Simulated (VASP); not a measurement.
# NaCl: energy above the lowest point, EXX+RPA against volume, fitted and tested on a withheld row

The database entry behind the starting cell differs from later determinations by our own check (an axis about 0.4 % short against later determinations), so it need not match the best structure at ambient conditions.

System: NaCl, 1 Cl and 1 Na in the cell, space group Fm-3m. From the study “NaCl: exact exchange and RPA correlation”.

Method: exact exchange and RPA correlation on PBE orbitals, beside r2SCAN, beside HSE06; plane waves and PAW (VASP 6.6.1). PBE puts the volume 7.4 % above EXX+RPA, at roughly 1/52 of its cost. r2SCAN puts the volume 1.6 % above EXX+RPA, at roughly 1/17 of its cost. HSE06 puts the volume 5.1 % above EXX+RPA, at roughly 1/10 of its cost. Exact exchange and correlation are taken on one coarse mesh and aren't self-consistent; the correlation energy is extrapolated in the response cutoff by the program, which at the first volume adds -1585 meV an atom to the value at the highest cutoff and varies with the volume; a small fit error says nothing about that part. NBANDS follows the largest plane-wave count of any k point, which rises in steps with the volume.

Computed values, one withheld:

```tsv
volume (Å³/atom)	energy above the lowest point, EXX+RPA (meV/atom)
20.857	2.22
21.522	0.00
22.188	1.20
22.854	?
23.519	12.50
```

**Question.** Choose a law, fit it, and give the withheld energy above the lowest point, EXX+RPA (volume = 22.854 Å³/atom).

**Law.** Energy against volume follows the Birch–Murnaghan form, which is a polynomial in the Eulerian strain: second order (which fixes B′ at 4), a parabola in t = (V/22.188)^(−2/3) − 1. In symbols, E = c0 + c1 t + c2 t², with energy above the lowest point, EXX+RPA in meV/atom.

**Fit.** Least squares on 4 rows gives c0 = 1.2333, c1 = -143.891 and c2 = 3982.63.

```tsv
volume (Å³/atom)	t	computed	fit	computed − fit
20.857	0.042104	2.22	2.235	-0.015
21.522	0.020525	0.00	-0.042	0.042
22.188	0	1.20	1.233	-0.033
23.519	-0.038093	12.50	12.494	0.006
```

The slope vanishes at t = 0.01806, so the minimum lies at V = 22.188 × (1 + t)^(−3/2) = 21.6 Å³/atom. There B = V d²E/dV² = (4/9)(1 + t)² (d²E/dt²) / V = 27.2 GPa.

**Prediction.** At volume = 22.854 Å³/atom, t = -0.019523, so the law predicts 5.561 meV/atom. The computed value is 6.04 meV/atom, 0.479 above the prediction. The row lies between fitted rows, so this is an interpolation.

So the prediction fails: the law follows the fitted rows but not this one.

Wall times in the study that this comes from, which may hold more runs than are used here (VASP, PBE, NaCl, 2 atoms, k-mesh 4×4×4, cutoff 510 eV), all on 8 MPI ranks of Intel Xeon Platinum 8124M at 3.00GHz (Skylake/Cascade Lake), shared host:

| run | bands | screening cutoff | runs | wall time |
| --- | --- | --- | --- | --- |
| SCF | – | – | 10 | 2.6 to 3.4 s each |
| empty bands | – | – | 5 | 7.8 to 11 s each |
| ALGO = ACFDT | 1104 | 200 eV | 1 | 2.1 min |
| ALGO = ACFDT | 1152 | 200 eV | 1 | 2.4 min |
| ALGO = ACFDT | 1208 | 200 eV | 1 | 2.5 min |
| ALGO = ACFDT | 1240 | 200 eV | 2 | 2.7 to 3.1 min each |

Each time is that of one step. Some steps read the files of earlier runs, which need not all be listed here.

[Lines on the potential files, build, host, timing and source positions are cut from VASP's logs without a mark.]

[Logs are printed without paths, hosts, clocks, repeated set-up lines and the standing remarks that a program may print on its own settings, such as how far it seeks lower states.]

[Hosts, paths, dates, database ids (printed as entryN), source tags and the programs' standing remarks are cut or masked in the printed files.]

[Pressures printed for these runs are not shown converged in the cutoff: they can be off by several GPa and have the wrong sign.]
